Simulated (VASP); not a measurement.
# TaAl3 (I4/mmm) in VASP: a series of runs, part 2 of 2

VASP 6.6.1.

### 6 Single point, r2SCAN

File POSCAR:

```
TaAl3
1.0
   -1.9180301200      1.9180301200      4.2527080200
    1.9180301200     -1.9180301200      4.2527080200
    1.9180301200      1.9180301200     -4.2527080200
Ta Al
1 3
Direct
    0.5000000000      0.5000000000      0.0000000000
    0.0000000000      0.0000000000      0.0000000000
    0.7500000000      0.2500000000      0.5000000000
    0.2500000000      0.7500000000      0.5000000000
```

File INCAR.step1:

```
SYSTEM = TaAl3
PREC = Accurate ; ENCUT = 520
ISMEAR = -1 ; SIGMA = 0.1
LREAL = .False. ; LASPH = .True.
NELM = 80 ; NBANDS = 18
GGA = PE ; ALGO = Normal
EDIFF = 1E-4 ; LWAVE = .True.
LCHARG = .False.
```

File INCAR.step2:

```
SYSTEM = TaAl3
PREC = Accurate ; ENCUT = 520
EDIFF = 1E-6 ; ISMEAR = -1
SIGMA = 0.1 ; LREAL = .False.
LASPH = .True. ; NELM = 80
ALGO = Normal ; ISIF = 2
LWAVE = .False. ; LCHARG = .False.
METAGGA = R2SCAN ; LMIXTAU = .True.
NBANDS = 18 ; ISTART = 1
```

File KPOINTS:

```
regular mesh
0
Gamma
  11 11 11
  0 0 0
```

Potentials or basis: VASP PAW PBE potentials, release 64 (Ta_pv, Al).

Launch:

```sh
> cat potpaw_PBE.64/Ta_pv/POTCAR potpaw_PBE.64/Al/POTCAR > POTCAR
> cp INCAR.step1 INCAR
> mpirun -np 1 vasp_std > vasp.out
> cp INCAR.step2 INCAR
> mpirun -np 1 vasp_std > vasp.out
```

Run time: 5.1 min. Hardware: 1 thread of Intel Xeon 6975P-C (Granite Rapids), shared host; peak memory 0.35 GiB.

Results (log left out):

| Item | Value |
| --- | --- |
| Free energy | -70.2901 eV |
| Pressure | -0.2 GPa |
| Band gap on the k mesh | zero (bands 10 and 11 overlap by 0.35 eV) |

Levels at points of the mesh, in eV from the Fermi level:
```tsv
k point	band 8	band 9	band 10	band 11	band 12	band 13
(0.00, 0.00, 0.00)	-2.44	-2.44	0.09	1.27	1.27	1.91
```

Caveat: the PAW data sets were made with another functional, which shifts forces and pressure a little; spin-orbit coupling is left out, which moves the levels of the heavy elements.

### 7 Single point, r2SCAN

This run uses another cell than the first one, of 15.96 Å³/atom.

File POSCAR:

```
TaAl3
1.0
   -1.9307326800      1.9307326800      4.2808724700
    1.9307326800     -1.9307326800      4.2808724700
    1.9307326800      1.9307326800     -4.2808724700
Ta Al
1 3
Direct
    0.5000000000      0.5000000000      0.0000000000
    0.0000000000      0.0000000000      0.0000000000
    0.7500000000      0.2500000000      0.5000000000
    0.2500000000      0.7500000000      0.5000000000
```

File INCAR.step1:

```
  PREC = Accurate
  ENCUT = 520
  ISMEAR = -1
  SIGMA = 0.1
  LREAL = False
  LASPH = True
  NELM = 100
  NBANDS = 18
  GGA = PE
  ALGO = Normal
  EDIFF = 1E-4
  LWAVE = True
  LCHARG = False
```

File INCAR.step2:

```
  PREC = Accurate
  ENCUT = 520
  EDIFF = 1E-6
  ISMEAR = -1
  SIGMA = 0.1
  LREAL = False
  LASPH = True
  NELM = 100
  ALGO = Normal
  ISIF = 2
  LWAVE = False
  LCHARG = False
  METAGGA = R2SCAN
  LMIXTAU = True
  NBANDS = 18
  ISTART = 1
```

File KPOINTS:

```
regular mesh
0
Gamma
  11 11 11
```

Potentials or basis: VASP PAW PBE potentials, release 64 (Ta_pv, Al).

Launch:

```sh
> cat potpaw_PBE.64/Ta_pv/POTCAR potpaw_PBE.64/Al/POTCAR > POTCAR
> cp INCAR.step1 INCAR
> mpirun -np 1 vasp_std > vasp.out
> cp INCAR.step2 INCAR
> mpirun -np 1 vasp_std > vasp.out
```

OUTCAR:

```text
PREC = Accurate
   ENCUT = 520
   EDIFF = 1E-6
   ISMEAR = -1
   LREAL = False
   LASPH = True
   NELM = 100
   ISIF = 2
   METAGGA = R2SCAN
   ISTART = 1

 ion  position               nearest neighbor table
   1  0.500  0.500  0.000-   2 2.73   2 2.73   2 2.73   2 2.73   4 2.88   3 2.88   4 2.88   3 2.88
                             4 2.88   4 2.88   3 2.88   3 2.88
   2  0.000  0.000  0.000-   1 2.73   1 2.73   1 2.73   1 2.73   4 2.88   3 2.88   4 2.88   4 2.88
                             3 2.88   3 2.88   4 2.88   3 2.88
   3  0.750  0.250  0.500-   4 2.73   4 2.73   4 2.73   4 2.73   2 2.88   1 2.88   2 2.88   2 2.88
                             1 2.88   1 2.88   2 2.88   1 2.88
   4  0.250  0.750  0.500-   3 2.73   3 2.73   3 2.73   3 2.73   2 2.88   1 2.88   2 2.88   1 2.88
                             2 2.88   2 2.88   1 2.88   1 2.88

  LATTYP: Found a body centered tetragonal cell.
 ALAT       =     3.8614653600
 C/A-ratio  =     2.2172269182

  Lattice vectors:

 A1 = (  -1.9307326800,   1.9307326800,   4.2808724700)
 A2 = (   1.9307326800,  -1.9307326800,   4.2808724700)
 A3 = (   1.9307326800,   1.9307326800,  -4.2808724700)

Analysis of symmetry for initial positions (statically):
=====================================================================
 Subroutine PRICEL returns:
 Original cell was already a primitive cell.

 Routine SETGRP: Setting up the symmetry group for a
 body centered tetragonal supercell.

 Subroutine GETGRP returns: Found 16 space group operations
 (whereof 16 operations were pure point group operations)
 out of a pool of 16 trial point group operations.

The static configuration has the point symmetry D_4h.

Analysis of symmetry for dynamics (positions and initial velocities):
=====================================================================
 Subroutine PRICEL returns:
 Original cell was already a primitive cell.

 Routine SETGRP: Setting up the symmetry group for a
[... 130 lines left out ...]
     AMIX_MAG =   1.60;   BMIX_MAG =  1.00
  volume/ion in A,a.u.               =      15.96       107.69
  Fermi-wavevector in a.u.,A,eV,Ry     =   1.111918  2.101220 16.821712  1.236361
  Thomas-Fermi vector in A             =   2.248486
   LORBIT       =      0    0 simple, 1 ext, 2 COOP (PROOUT), +10 PAW based schemes
   METAGGA = R2SCAN    functional components
   LHFCALC =     F    Hartree Fock is set to
   AEXX    =    0.0000 exact exchange contribution
   IVDW    =     0    specifies the selected vdW correction
   LEPSILON=     F    determine dielectric tensor
   LRPA    =     F    only Hartree local field effects (RPA)
 non-spin polarized calculation
  energy-cutoff  :      520.00
  volume of cell :       63.83
 maximum number of plane-waves:      1735
 NGX is ok and might be reduce to    40
   NGX = 19   NGY = 19   NGZ = 19

 number of electron      19.9999999 magnetization

 Free energy of the ion-electron system (eV)
  ---------------------------------------------------
  ext. energy  EPLUGINS =         0.00000000
  ---------------------------------------------------
  free energy    TOTEN  =       -70.27802742 eV

  energy without entropy =      -70.25805662  energy(sigma->0) =      -70.26804202

 E-fermi :   7.9436     XC(G=0): -11.8942

 val. band max:        7.9271629154   @ k =  -0.4545  -0.4545   0.2727
 cond. band min:       7.9892565573   @ k =   0.2727   0.2727   0.1818
 fundamental gap:      0.0620936419
 Fermi energy:         7.9435567851

 k-point     1 :       0.0000    0.0000    0.0000
  band No.  band energies     occupation
      1     -27.6191      2.00000
      2     -27.6191      2.00000
      3     -27.4384      2.00000
      4      -3.5701      2.00000
      5       3.8219      2.00000
      6       4.6986      2.00000
[... 481 lines left out ...]
      5       3.8744      2.00000
      6       4.1461      2.00000
[... 10 lines left out ...]
     17      13.5647      0.00000
     18      14.5680      0.00000

 [... further k-points ...]

------------------------ aborting loop because EDIFF is reached ----------------------------------------

  FORCE on cell =-STRESS in cart. coord.  units (eV):
  Direction    XX          YY          ZZ          XY          YZ          ZX
  --------------------------------------------------------------------------------------
  -------------------------------------------------------------------------------------
  Total       -1.1576372     -1.1576372     -1.1335412      0.0000000      0.0000000      0.0000000
  in kB      -29.0567133    -29.0567133    -28.4519037      0.0000000      0.0000000      0.0000000
  external PRESSURE =     -28.8551101 kB  Pullay stress =       0.0000000 kB

 VOLUME and BASIS-vectors are now :
 -----------------------------------------------------------------------------
  energy-cutoff  :      520.00
  volume of cell :       63.83
      direct lattice vectors                 reciprocal lattice vectors
    -1.930732680  1.930732680  4.280872470     0.000000000  0.258969046  0.116798621
     1.930732680 -1.930732680  4.280872470     0.258969046  0.000000000  0.116798621
     1.930732680  1.930732680 -4.280872470     0.258969046  0.258969046  0.000000000

 POSITION                                       TOTAL-FORCE (eV/Angst)
 -----------------------------------------------------------------------------------
      0.00000      0.00000      4.28087        -0.000000     -0.000000     -0.000000
      0.00000      0.00000      0.00000        -0.000000     -0.000000     -0.000000
      0.00000      1.93073      2.14044        -0.000000     -0.000000     -0.000000
      1.93073      0.00000      2.14044         0.000000      0.000000      0.000000
 -----------------------------------------------------------------------------------
    total drift:                               -0.000000     -0.000000      0.000000

  FREE ENERGIE OF THE ION-ELECTRON SYSTEM (eV)
  ---------------------------------------------------
  free  energy   TOTEN  =       -70.2780274181 eV

  energy  without entropy=      -70.2580566166  energy(sigma->0) =      -70.26804202
```

OSZICAR.step1:

```text
N       E                     dE             d eps       ncg     rms          rms(c)
DAV:   1     0.839808597704E+02    0.83981E+02   -0.93422E+03  4560   0.959E+02
DAV:   2    -0.224079250605E+02   -0.10639E+03   -0.10389E+03  5612   0.231E+02
DAV:   3    -0.250542278490E+02   -0.26463E+01   -0.25987E+01  5986   0.321E+01
DAV:   4    -0.250813573567E+02   -0.27130E-01   -0.27102E-01  5554   0.352E+00
DAV:   5    -0.250818288746E+02   -0.47152E-03   -0.47150E-03  5730   0.484E-01    0.140E+01
DAV:   6    -0.244262623747E+02    0.65557E+00   -0.23987E+00  5186   0.910E+00    0.603E+00
DAV:   7    -0.243499132261E+02    0.76349E-01   -0.17726E-01  4950   0.220E+00    0.298E+00
DAV:   8    -0.243269387207E+02    0.22975E-01   -0.30096E-02  5640   0.124E+00    0.316E-01
DAV:   9    -0.243265703675E+02    0.36835E-03   -0.11526E-03  5570   0.221E-01    0.126E-01
DAV:  10    -0.243265499332E+02    0.20434E-04   -0.16242E-04  3472   0.908E-02
   1 F= -.24326550E+02 E0= -.24314726E+02  d E =-.236480E-01
```

It took 5.5 min on 1 thread of Intel Xeon 6975P-C (Granite Rapids), shared host; peak memory 0.35 GiB.

Results:

| Property | Result |
| --- | --- |
| Free energy | -70.2780 eV |
| Pressure | -2.9 GPa |
| Band gap on the k mesh | zero (bands 10 and 11 overlap by 0.34 eV) |

Levels at points of the mesh, in eV from the Fermi level:
```csv
k point,band 7,band 8,band 9,band 10,band 11,band 12,band 13,band 14
"(0.00, 0.00, 0.00)",-2.91,-2.40,-2.40,0.08,1.23,1.23,1.90,2.00
```

Caveat: the PAW data sets were made with another functional, which shifts forces and pressure a little; spin-orbit coupling is left out, which moves the levels of the heavy elements.

### 8 The runs side by side

```csv
cell,k mesh,gap on the mesh (eV),pressure (GPa)
"a = 5.044 Å, angles 135.3, 135.3, 65.1°, 4 atoms",9 × 9 × 9,none,-0.2
"a = 4.941 Å, angles 135.3, 135.3, 65.1°, 4 atoms",11 × 11 × 11,none,9.8
"a = 4.976 Å, angles 135.3, 135.3, 65.1°, 4 atoms",11 × 11 × 11,none,6.1
"a = 5.010 Å, angles 135.3, 135.3, 65.1°, 4 atoms",11 × 11 × 11,none,2.8
"a = 5.044 Å, angles 135.3, 135.3, 65.1°, 4 atoms",11 × 11 × 11,none,-0.2
"a = 5.078 Å, angles 135.3, 135.3, 65.1°, 4 atoms",11 × 11 × 11,none,-2.9
```

Alike in all rows: task single point; level r2SCAN; potentials or basis VASP PAW PBE potentials, release 64 (Ta_pv, Al); no spin polarisation; cutoff (eV) 520; smearing fermi-dirac 0.1 eV.

Caveats: the PAW data sets were made with another functional, which shifts forces and pressure a little; spin-orbit coupling is left out, which moves the levels of the heavy elements; the cell stands under pressure (at least some runs).

Total energies depend on the potentials used, so only differences within one code and one set of settings carry meaning.

The gap in the log of VASP goes by the Fermi energy; the results here count the filled bands.